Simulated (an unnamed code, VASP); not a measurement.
## Si75As (amorphous Si): VASP beside the unnamed code

Wanted: the spread between two codes on one cell, functional and k mesh. Of the first pair: The structure shown is the start of the unnamed-code relaxation below; VASP solves that cell, so the two are compared at the walk's first step.

Method: plane waves, with VASP 6.6.1 beside it; r2SCAN, in the unnamed code.

### 1. Set-up

The cell holds 76 atoms: 75 Si and 1 As. Its edges and angles: a = 11.660 Å, b = 11.660 Å, c = 11.660 Å, α = 90.0°, β = 90.0°, γ = 90.0°. It derives from Si (amorphous Si). As first built, before any earlier steps moved the atoms or strained the cell (in the runner's words): 76 atoms (76 Si) placed at random at 2.24 g/cm^3, melted at 2500 K for 10 ps at fixed volume with the modified Tersoff potential (Kumagai, Izumi, Hara and Sakai, Comput. Mater. Sci. 39, 457 (2007)). Quenched from 2500 K to 100 K at 50 K/ps and fixed volume, annealed at 700 K for 50 ps, held 5 ps, then minimised at fixed cell. Nearest the centre at fractional (0.034, 0.523, 0.514): As76 at 0.00 Å, Si4 at 2.35 Å, Si7 at 2.37 Å, Si34 at 2.42 Å, Si50 at 2.58 Å, Si20 at 3.49 Å, Si71 at 3.55 Å, Si65 at 3.56 Å.

### 2. The unnamed code: relaxation, r2SCAN

The unnamed code runs on its default PAW (the set named soft_2) files.

The two programs are compared at the cell with which this relaxation starts, whose forces are those of its first step.

Input file input.yaml:

```yaml
crystal:
  lattice:
    - [11.6597, 0.0, 0.0]
    - [0.0, 11.6597, 0.0]
    - [0.0, 0.0, 11.6597]
  atoms:
    - { symbol: Si, position: [0.86523, 0.88006, 0.22285] }
    - { symbol: Si, position: [0.79991, 0.18122, 0.21164] }
    - { symbol: Si, position: [0.69577, 0.25516, 0.94069] }
    - { symbol: Si, position: [0.98257, 0.37848, 0.38388] }
    - { symbol: Si, position: [0.90324, 0.81147, 0.03599] }
    - { symbol: Si, position: [0.77971, 0.7806, 0.54227] }
    - { symbol: Si, position: [0.06889, 0.68262, 0.39367] }
    - { symbol: Si, position: [0.21591, 0.87246, 0.97016] }
    - { symbol: As, position: [0.03367, 0.52295, 0.51424] }
    - { symbol: Si, position: [0.04551, 0.18549, 0.01537] }
    - { symbol: Si, position: [0.70311, 0.70229, 0.87306] }
    - { symbol: Si, position: [0.31004, 0.07341, 0.27224] }
    - { symbol: Si, position: [0.39647, 0.62886, 0.89387] }
    - { symbol: Si, position: [0.84876, 0.7021, 0.71835] }
    - { symbol: Si, position: [0.57413, 0.49737, 0.52842] }
    - { symbol: Si, position: [0.62605, 0.11156, 0.59407] }
    - { symbol: Si, position: [0.49679, 0.5976, 0.2024] }
    - { symbol: Si, position: [0.27041, 0.47801, 0.93977] }
    - { symbol: Si, position: [0.46408, 0.93564, 0.77898] }
    - { symbol: Si, position: [0.45779, 0.00093, 0.58966] }
    - { symbol: Si, position: [0.20998, 0.71866, 0.65635] }
    - { symbol: Si, position: [0.38754, 0.10802, 0.85457] }
    - { symbol: Si, position: [0.81352, 0.96433, 0.92688] }
    - { symbol: Si, position: [0.03784, 0.76472, 0.75882] }
    - { symbol: Si, position: [0.10883, 0.55006, 0.04339] }
    - { symbol: Si, position: [0.81203, 0.3935, 0.26068] }
    - { symbol: Si, position: [0.62872, 0.89026, 0.89661] }
    - { symbol: Si, position: [0.93478, 0.06816, 0.47453] }
    - { symbol: Si, position: [0.49943, 0.86507, 0.43659] }
    - { symbol: Si, position: [0.69911, 0.355, 0.42741] }
    - { symbol: Si, position: [0.11659, 0.00392, 0.54746] }
    - { symbol: Si, position: [0.26619, 0.7976, 0.15743] }
    - { symbol: Si, position: [0.18539, 0.82341, 0.47986] }
    - { symbol: Si, position: [0.37498, 0.4487, 0.48587] }
    - { symbol: Si, position: [0.21863, 0.51346, 0.60872] }
    - { symbol: Si, position: [0.57161, 0.20113, 0.4193] }
    - { symbol: Si, position: [0.18867, 0.39524, 0.77092] }
    - { symbol: Si, position: [0.59617, 0.70029, 0.504] }
    - { symbol: Si, position: [0.88666, 0.03363, 0.75087] }
    - { symbol: Si, position: [0.54335, 0.88855, 0.07692] }
    - { symbol: Si, position: [0.28651, 0.12023, 0.55675] }
    - { symbol: Si, position: [0.68887, 0.25322, 0.73655] }
    - { symbol: Si, position: [0.33666, 0.53878, 0.30598] }
    - { symbol: Si, position: [0.06935, 0.73469, 0.95619] }
    - { symbol: Si, position: [0.12866, 0.29994, 0.27561] }
    - { symbol: Si, position: [0.31002, 0.35765, 0.23346] }
    - { symbol: Si, position: [0.88703, 0.23371, 0.71102] }
    - { symbol: Si, position: [0.42815, 0.72454, 0.06869] }
    - { symbol: Si, position: [0.07067, 0.96414, 0.73913] }
    - { symbol: Si, position: [0.79023, 0.60463, 0.2474] }
    - { symbol: Si, position: [0.87945, 0.51168, 0.67224] }
    - { symbol: Si, position: [0.17198, 0.63094, 0.22585] }
    - { symbol: Si, position: [0.93923, 0.05535, 0.27831] }
    - { symbol: Si, position: [0.49918, 0.19855, 0.99093] }
    - { symbol: Si, position: [0.84217, 0.138, 0.01959] }
    - { symbol: Si, position: [0.98435, 0.38891, 0.79744] }
    - { symbol: Si, position: [0.77946, 0.42309, 0.05141] }
    - { symbol: Si, position: [0.25849, 0.20559, 0.73874] }
    - { symbol: Si, position: [0.78828, 0.98196, 0.58291] }
    - { symbol: Si, position: [0.98057, 0.38922, 0.99803] }
    - { symbol: Si, position: [0.57803, 0.54691, 0.85902] }
    - { symbol: Si, position: [0.57244, 0.47942, 0.0566] }
    - { symbol: Si, position: [0.66192, 0.88791, 0.24273] }
    - { symbol: Si, position: [0.79491, 0.63716, 0.04444] }
    - { symbol: Si, position: [0.11482, 0.11812, 0.20251] }
    - { symbol: Si, position: [0.87597, 0.26114, 0.50957] }
    - { symbol: Si, position: [0.17178, 0.07064, 0.8844] }
    - { symbol: Si, position: [0.62801, 0.08997, 0.26447] }
    - { symbol: Si, position: [0.36767, 0.23948, 0.40496] }
    - { symbol: Si, position: [0.62804, 0.69573, 0.30901] }
    - { symbol: Si, position: [0.40054, 0.36163, 0.05029] }
    - { symbol: Si, position: [0.88414, 0.74062, 0.36333] }
    - { symbol: Si, position: [0.32308, 0.88078, 0.33515] }
    - { symbol: Si, position: [0.46912, 0.06765, 0.13854] }
    - { symbol: Si, position: [0.66986, 0.4494, 0.69923] }
    - { symbol: Si, position: [0.32375, 0.79407, 0.81006] }
kpoints:
  mp_grid: { grid: [1, 1, 1] }
hamiltonian:
  xc: r2scan
scf:
  occupations: { method: gaussian, width: 0.025 }
output:
  forces: true
  eigenvalues: true
relax:
  f_tol: 0.05
  max_steps: 90
```

Launch:

```
$ dft run input.yaml --threads 4 --pin off --max-ram 8192MiB --backend cpu --events-out ev --progress --plain --runs-dir out
```

Numbers of over 12 decimals in the logs are rounded to 6 here.

The program printed:

```text
Engine: dft, x86_64-unknown-linux-gnu
Pseudopotentials: kind: paw
Pseudopotential: Si, paw, valence charge 4, recommended cutoff 500 eV (meta_gga), Si.paw
Pseudopotential: As, paw, valence charge 15, recommended cutoff 500 eV (meta_gga), As.paw
Functional definition: r2SCAN
  parameter k0 = 0.174
  parameter k1 = 0.065
  parameter a1 = 4.9479
  exchange = r2scan_x(k0 = k0, k1 = k1, a1 = a1)
  correlation = r2scan_c
Crystal: 76 atoms, lattice volume = 1585.120 Å³
Basis set: ecut = 500 eV, 40243 PW (Γ), exchange–correlation on 360×360×360 points (64 copies of the dense FFT grid, shifted against one another)
Bands: 234, of which v1, the nominal top of the filled ones, is band 158 counted from 1 (157 counted from 0)
Symmetry: 1 space group operations
Space group: P1 (ITA 1), of the structure as read, at distance tolerance 1.2e-4 Å
k-points: 1
Non-local potential: Si, projectors of the file, l = 0: 2, l = 1: 2, l = 2: 2
Non-local potential: As, projectors of the file, l = 0: 2, l = 1: 2, l = 2: 3, l = 3: 1
PAW form: soft (Blöchl's): semilocal exchange-correlation on the pseudo side does not see the compensation charge
PAW frozen core: Si, regenerated for the run's functional (the file was generated under x = pbe(κ = 0.804, μ = 0.219515), c = pbe(β = 0.066725))
PAW frozen core: As, regenerated for the run's functional (the file was generated under x = pbe(κ = 0.804, μ = 0.219515), c = pbe(β = 0.066725))
PAW one-centre angular grid: Si, 302 points (default); XC on 160 Gauss nodes
PAW one-centre angular grid: As, 590 points (default); XC on 160 Gauss nodes
Initial density: superposition of atomic densities (neutral atoms: chi_scale 0, normalization atom), corrected by the library's trained network
Initial wavefunctions: pseudopotential atomic-orbital guess
Functional: x = r2scan, c = r2scan; τ floored in thin density (d = 2e-4 eV/Å³)
SCF iter   1: F=—  HF=-52771.324069 eV  |F-HF|=—  |Δ(HF+E_count)|=         —  Δρ=5.35e-3  dr2=9.07e-1  dr2_τ=4.07e-1  ethr=1.77e-3  ⟨swp⟩=6.0  Hψ=1079  notcnv=0  defer=38
preconditioner: auto → Kerker (q_TF=auto, 2.084 Å⁻¹)  [metal: Δε(μ)=0.146 eV  Ē_g=8.025 eV  σ=0.025 eV  W_gap=0.50  n_scr=250 (ndim 8)  ℏωp=16.3 eV  f_vac=0.003  D(μ)=45.14/eV (n_scr^D=304)]
SCF iter   2: F=—  HF=-52771.898792 eV  |F-HF|=—  |Δ(HF+E_count)|=   5.75e-1  Δρ=3.54e-3  dr2=3.73e-1  dr2_τ=5.00e-4  ethr=2.88e-4  ⟨swp⟩=3.0  Hψ=432  notcnv=0  defer=72
preconditioner: auto → Resta (q_TF=auto, 2.084 Å⁻¹)  ε∞=5.1  [insulator: Δε(μ)=0.398 eV  Ē_g=8.019 eV  σ=0.025 eV  W_gap=0.50  n_scr=250 (ndim 8)  ℏωp=16.3 eV  f_vac=0.003  D(μ)=45.14/eV (n_scr^D=304)  ε∞_Penn≈5.1]
SCF iter   3: F=—  HF=-52771.861744 eV  |F-HF|=—  |Δ(HF+E_count)|=   3.70e-2  Δρ=6.07e-4  dr2=3.55e-2  dr2_τ=2.31e-4  ethr=1.19e-4  ⟨swp⟩=3.0  Hψ=244  notcnv=0  defer=72
SCF iter   4: F=—  HF=-52771.859694 eV  |F-HF|=—  |Δ(HF+E_count)|=   2.05e-3  Δρ=3.68e-4  dr2=5.57e-3  dr2_τ=2.78e-5  ethr=1.13e-5  ⟨swp⟩=2.0  Hψ=392  notcnv=0  defer=72
SCF iter   5: F=—  HF=-52771.860488 eV  |F-HF|=—  |Δ(HF+E_count)|=   7.94e-4  Δρ=1.40e-4  dr2=9.04e-4  dr2_τ=5.04e-6  ethr=1.77e-6  ⟨swp⟩=2.0  Hψ=225  notcnv=0  defer=72
SCF iter   6: F=—  HF=-52771.860605 eV  |F-HF|=—  |Δ(HF+E_count)|=   1.18e-4  Δρ=7.08e-5  dr2=2.09e-4  dr2_τ=1.69e-6  ethr=2.87e-7  ⟨swp⟩=2.0  Hψ=320  notcnv=0  defer=72
SCF iter   7: F=-52771.860598 eV  HF=-52771.860599 eV  |F-HF|=1.78e-6  |Δ(HF+E_count)|=   5.73e-6  Δρ=3.04e-5  dr2=2.42e-5  dr2_τ=1.70e-7  ethr=1.98e-8  ⟨swp⟩=12.0  Hψ=1529  notcnv=0
SCF 1 converged in 7 iterations: F = -52771.860598 eV  dr2 = 2.42e-5
  greatest PAW one-centre occupation: 0.999 electrons in one spin orbital (limit 2), on the As atom at site 8 (counted from 0), in its partial waves of l = 2
relax step   1: F+E_penalty+E_count = -52771.86059758 eV  Δ(F+E_penalty+E_count) = +0.000e0 eV  max|allowed force component| = 6.236e-1 eV/Å  Δτ_max = 0.0000 Å  (7 SCF iters, dr2 threshold 6.25e-5 eV, accepted)
Initial density: handed on by an earlier stage of this run
Initial wavefunctions: those handed on with the density
iter 1 solved again at ethr=2.80e-5 eV; its pass at ethr=3.10e-3 eV (dr2=8.83e-2 eV) is discarded
SCF iter   1: F=—  HF=-52771.992742 eV  |F-HF|=—  |Δ(HF+E_count)|=         —  Δρ=2.28e-3  dr2=9.15e-2  dr2_τ=6.19e-3  ethr=2.80e-5  ⟨swp⟩=2.0  Hψ=719  notcnv=0  defer=67
preconditioner: auto → Resta (q_TF=auto, 2.084 Å⁻¹)  ε∞=5.1  [insulator: Δε(μ)=0.173 eV  Ē_g=8.016 eV  σ=0.025 eV  W_gap=0.50  n_scr=250 (ndim 8)  ℏωp=16.3 eV  f_vac=0.003  D(μ)=45.14/eV (n_scr^D=304)  ε∞_Penn≈5.1]
SCF iter   2: F=—  HF=-52772.030250 eV  |F-HF|=—  |Δ(HF+E_count)|=   3.75e-2  Δρ=1.34e-3  dr2=2.35e-2  dr2_τ=8.43e-5  ethr=2.80e-5  ⟨swp⟩=2.0  Hψ=329  notcnv=0  defer=67
SCF iter   3: F=—  HF=-52772.032999 eV  |F-HF|=—  |Δ(HF+E_count)|=   2.75e-3  Δρ=4.81e-4  dr2=8.37e-3  dr2_τ=3.08e-5  ethr=7.46e-6  ⟨swp⟩=2.0  Hψ=220  notcnv=0  defer=67
[...]
atom  74  Si     0.00477912    -0.00048200    -0.00112278
  atom  75  Si     0.00166387    -0.00896025    -0.00063038
  atom  76  Si     0.00033302     0.00067137    -0.00220708
  max |Σ_I F_I| component: 2.34e-5 eV/Å
--- Band table (eV) ---
  k-point 0: bands = [... 154 lower, 5.5607, 5.7222, 5.8371, 5.9922, 6.3332, 6.4136, 6.4925, 6.7656, ... 72 higher]
--- Relaxed structure (10 steps of the walk, 10 accepted, 0 SCFs on fresh bases) ---
  F+E_penalty+E_count = -52772.19593377 eV   max|allowed force component| = 1.119e-2 eV/Å
  atoms:
    - { symbol: Si, position: [0.865698, 0.881658, 0.224036] }
    - { symbol: Si, position: [0.801330, 0.180736, 0.213106] }
    - { symbol: Si, position: [0.695400, 0.254244, 0.939780] }
    - { symbol: Si, position: [0.983039, 0.376092, 0.379110] }
    - { symbol: Si, position: [0.901581, 0.812201, 0.036621] }
    - { symbol: Si, position: [0.779700, 0.781124, 0.540367] }
    - { symbol: Si, position: [0.070658, 0.686568, 0.388815] }
    - { symbol: Si, position: [0.214589, 0.872975, 0.971645] }
    - { symbol: As, position: [0.033039, 0.525337, 0.513266] }
    - { symbol: Si, position: [0.045574, 0.187174, 0.019100] }
    - { symbol: Si, position: [0.703384, 0.702351, 0.870774] }
    - { symbol: Si, position: [0.310661, 0.075096, 0.264457] }
    - { symbol: Si, position: [0.394899, 0.630354, 0.894842] }
    - { symbol: Si, position: [0.848804, 0.703670, 0.716816] }
    - { symbol: Si, position: [0.572921, 0.495555, 0.525623] }
    - { symbol: Si, position: [0.626901, 0.111024, 0.591401] }
    - { symbol: Si, position: [0.498230, 0.595619, 0.201333] }
    - { symbol: Si, position: [0.269817, 0.478077, 0.937919] }
    - { symbol: Si, position: [0.464717, 0.935104, 0.779750] }
    - { symbol: Si, position: [0.459852, -0.00110059, 0.590632] }
    - { symbol: Si, position: [0.209829, 0.721118, 0.656673] }
    - { symbol: Si, position: [0.387085, 0.108059, 0.852507] }
    - { symbol: Si, position: [0.813236, 0.965197, 0.926646] }
    - { symbol: Si, position: [0.037938, 0.765112, 0.759913] }
    - { symbol: Si, position: [0.107975, 0.550111, 0.042281] }
[...]
- { symbol: Si, position: [0.358098, 0.240599, 0.405927] }
    - { symbol: Si, position: [0.628966, 0.694696, 0.308228] }
    - { symbol: Si, position: [0.402557, 0.362153, 0.045219] }
    - { symbol: Si, position: [0.884292, 0.740919, 0.362394] }
    - { symbol: Si, position: [0.324457, 0.884328, 0.334952] }
    - { symbol: Si, position: [0.472235, 0.068211, 0.136643] }
    - { symbol: Si, position: [0.661686, 0.446551, 0.699959] }
    - { symbol: Si, position: [0.323122, 0.795567, 0.811333] }
```

The job ended after 3.6 min (4 threads of Intel Xeon Platinum 8488C (Sapphire Rapids), shared host; peak memory 4.1 GiB).

Reading the cycles: dr2 is the Hartree energy of the density residual (eV), the measure of convergence; HF is the Harris–Foulkes estimate of the energy, which meets the free energy F at convergence.

### 3. VASP: single point, r2SCAN, start cell, pair 1

The same cell, functional, mesh and smearing now go to VASP, with its own data sets.

Lines of VASP's logs that name or quote its potential files are left out.

Input file INCAR:

```
SYSTEM = Si75As
PREC = Accurate
ENCUT = 440
EDIFF = 1E-06
NELM = 120
ISMEAR = 0
SIGMA = 0.025
LREAL = Auto
ALGO = Normal
METAGGA = R2SCAN
LASPH = .TRUE.
NBANDS = 208
LORBIT = 11
LWAVE = .FALSE.
LCHARG = .FALSE.
ISIF = 2
GGA_COMPAT = .FALSE.
LMIXTAU = .TRUE.
NCORE = 2
```

Input file POSCAR:

```
Si75As
1.0
   11.6597000000      0.0000000000      0.0000000000
    0.0000000000     11.6597000000      0.0000000000
    0.0000000000      0.0000000000     11.6597000000
Si As
75 1
Direct
    0.8652280933      0.8800569483      0.2228530751
    0.7999090886      0.1812225014      0.2116435243
    0.6957726185      0.2551609390      0.9406931568
    0.9825724504      0.3784831514      0.3838778013
    0.9032393629      0.8114702780      0.0359872038
    0.7797113133      0.7806032745      0.5422695267
    0.0688868496      0.6826161908      0.3936722214
    0.2159060696      0.8724581250      0.9701621826
    0.0455071743      0.1854936233      0.0153691776
    0.7031141453      0.7022907965      0.8730584835
    0.3100422824      0.0734066914      0.2722368500
    0.3964681767      0.6288583754      0.8938737703
    0.8487611174      0.7021021124      0.7183460981
    0.5741314099      0.4973712874      0.5284183984
    0.6260538436      0.1115637624      0.5940718886
    0.4967880820      0.5975968507      0.2023980034
    0.2704100449      0.4780140141      0.9397668894
    0.4640771203      0.9356415688      0.7789823066
    0.4577905092      0.0009262674      0.5896635419
    0.2099796736      0.7186634304      0.6563462182
    0.3875399882      0.1080216472      0.8545674417
    0.8135200734      0.9643301286      0.9268763347
    0.0378397386      0.7647195039      0.7588188375
    0.1088278429      0.5500570341      0.0433887664
    0.8120277537      0.3935006904      0.2606842372
    0.6287211506      0.8902630428      0.8966096898
    0.9347839138      0.0681578428      0.4745319348
    0.4994296594      0.8650737154      0.4365892776
    0.6991088965      0.3550005575      0.4274123691
    0.1165896207      0.0039194833      0.5474583394
    0.2661903823      0.7976019966      0.1574311517
    0.1853907047      0.8234088356      0.4798579723
    0.3749839190      0.4486993662      0.4858701339
    0.2186334125      0.5134608952      0.6087206360
    0.5716099042      0.2011286740      0.4192989528
    0.1886669468      0.3952417301      0.7709203496
    0.5961731434      0.7002924604      0.5040009606
    0.8866608918      0.0336286525      0.7508683757
    0.5433501720      0.8885477328      0.0769230769
    0.2865082292      0.1202260779      0.5567467431
    0.6888684958      0.2532226387      0.7365541137
    0.3366638936      0.5387788708      0.3059769977
    0.0693499833      0.7346930024      0.9561909826
    0.1286568265      0.2999391065      0.2756074342
    0.3100165527      0.3576507114      0.2334622675
    0.8870296834      0.2337109874      0.7110217244
    0.4281499524      0.7245383672      0.0686895889
    0.0706707720      0.9641414445      0.7391270787
    0.7902261636      0.6046296217      0.2473991612
    0.8794480132      0.5116769728      0.6722385653
    0.1719769805      0.6309424771      0.2258462911
    0.9392265667      0.0553530537      0.2783090474
    0.4991809395      0.1985471324      0.9909260101
    0.8421657504      0.1379966895      0.0195888402
    0.9843477963      0.3889122362      0.7974390422
    0.7794625934      0.4230897879      0.0514078407
    0.2584886404      0.2055884800      0.7387411340
    0.7882792868      0.9819635154      0.5829137971
    0.9805741143      0.3892209920      0.9980273935
    0.5780337401      0.5469094402      0.8590186711
    0.5724418295      0.4794205683      0.0565966534
    0.6619209757      0.8879130681      0.2427335180
    0.7949089599      0.6371604758      0.0444436821
    0.1148228514      0.1181162466      0.2025094985
    0.8759659339      0.2611387943      0.5095671415
    0.1717797199      0.0706364658      0.8843966826
    0.6280092970      0.0899680095      0.2644664957
    0.3676681218      0.2394830056      0.4049589612
    0.6280436032      0.6957297358      0.3090130964
    0.4005420380      0.3616302306      0.0502928892
    0.8841393861      0.7406193984      0.3633283875
    0.3230786384      0.8807773785      0.3351458442
    0.4691201317      0.0676518264      0.1385370121
    0.6698628610      0.4494026433      0.6992289682
    0.3237476093      0.7940684580      0.8100637238
    0.0336715353      0.5229465595      0.5142413613
```

Input file KPOINTS:

```
Automatic mesh
0
Gamma
1 1 1
0 0 0
```

The projector-augmented-wave data sets are Si and As (PBE family, release 64).

Launch:

```
$ mpirun -np 8 vasp_gam
```

The program printed:

```text
[banner, memory and clock lines left out]
running    8 mpi-ranks, on    1 nodes
[...]
|                                                                             |
|               ----> ADVICE to this user running VASP <----                  |
|                                                                             |
|     You enforced a specific xc type in the INCAR file but a different       |
|     [... a line on the potential file left out ...]
|     I HOPE YOU KNOW WHAT YOU ARE DOING!                                     |
|                                                                             |

 LDA part: xc-table for (None), standard interpolation
 POSCAR, INCAR and KPOINTS ok, starting setup
[...]
entering main loop
       N       E                     dE             d eps       ncg     rms          rms(c)
DAV:   1     0.110107415869E+04    0.11011E+04   -0.12290E+05   424   0.116E+03
DAV:   2    -0.520877245058E+03   -0.16220E+04   -0.15158E+04   520   0.204E+02
DAV:   3    -0.692367196490E+03   -0.17149E+03   -0.16665E+03   520   0.595E+01
DAV:   4    -0.697849985900E+03   -0.54828E+01   -0.54167E+01   504   0.124E+01
[...]
DAV:  18    -0.649979027829E+03    0.30258E-05   -0.10212E-05   448   0.895E-03    0.300E-03
DAV:  19    -0.649979021095E+03    0.67344E-05   -0.33696E-06   408   0.526E-03    0.153E-03
DAV:  20    -0.649979020592E+03    0.50219E-06   -0.66769E-07   256   0.236E-03
   1 F= -.64997902E+03 E0= -.64997197E+03  d E =-.141047E-01
```

Parts of OUTCAR (step 3):

```text
  FREE ENERGIE OF THE ION-ELECTRON SYSTEM (eV)
  ---------------------------------------------------
  free  energy   TOTEN  =      -649.9790205924 eV

  energy  without entropy=     -649.9649158523  energy(sigma->0) =     -649.97196822
```

The run ends at a pressure of -1.60 GPa, with forces up to 0.81 eV/Å.

### 4. Comparison

Known differences besides the potentials themselves: VASP keeps PBE cores, the unnamed code makes them for the functional; the data sets hold 315 valence electrons in the unnamed code (on its default PAW (the set named soft_2) files) and 305 in VASP; the cutoff is 500 eV in the unnamed code and 440 eV in VASP (PREC = Accurate, projectors in real space). Total energies have different zeros and are not compared.

Forces on 9 of the 76 atoms, those with the largest forces and the largest differences (eV/Å; atoms numbered as in POSCAR):

| atom | unnamed code x, y, z | VASP x, y, z |
| --- | --- | --- |
| Si2 | 0.061, -0.018, 0.050 | 0.061, -0.036, 0.040 |
| Si4 | -0.094, -0.624, -0.480 | -0.090, -0.641, -0.486 |
| Si7 | 0.028, 0.486, -0.448 | 0.024, 0.497, -0.455 |
| Si34 | 0.460, 0.102, 0.295 | 0.468, 0.102, 0.304 |
| Si37 | -0.054, -0.016, 0.010 | -0.045, -0.011, -0.006 |
| Si44 | 0.082, 0.197, 0.213 | 0.082, 0.198, 0.212 |
| Si45 | 0.143, -0.248, 0.202 | 0.132, -0.240, 0.206 |
| Si50 | -0.426, -0.167, 0.523 | -0.425, -0.160, 0.538 |
| Si68 | -0.059, 0.073, -0.272 | -0.051, 0.064, -0.270 |

The forces differ by 6.2 meV/Å r.m.s., which is 5.4 % of the r.m.s. force of 0.114 eV/Å (both taken over all components).

### 5. The unnamed code: relaxation, r2SCAN

This run makes the geometry at which the two programs are then compared.

The structure compared here is the end of the unnamed-code relaxation.

This is the run of step 2 again, met here at its other cell.

(Continued in part 2 of 2.)

[Lines on the potential files, build, host, timing and source positions are cut from VASP's logs without a mark.]

[Logs are printed without paths, hosts, clocks, repeated set-up lines and the standing remarks that a program may print on its own settings, such as how far it seeks lower states.]

[Hosts, paths, dates, database ids (printed as entryN), source tags and the programs' standing remarks are cut or masked in the printed files.]

[VASP runs that did not converge can be left out without a line of their own.]
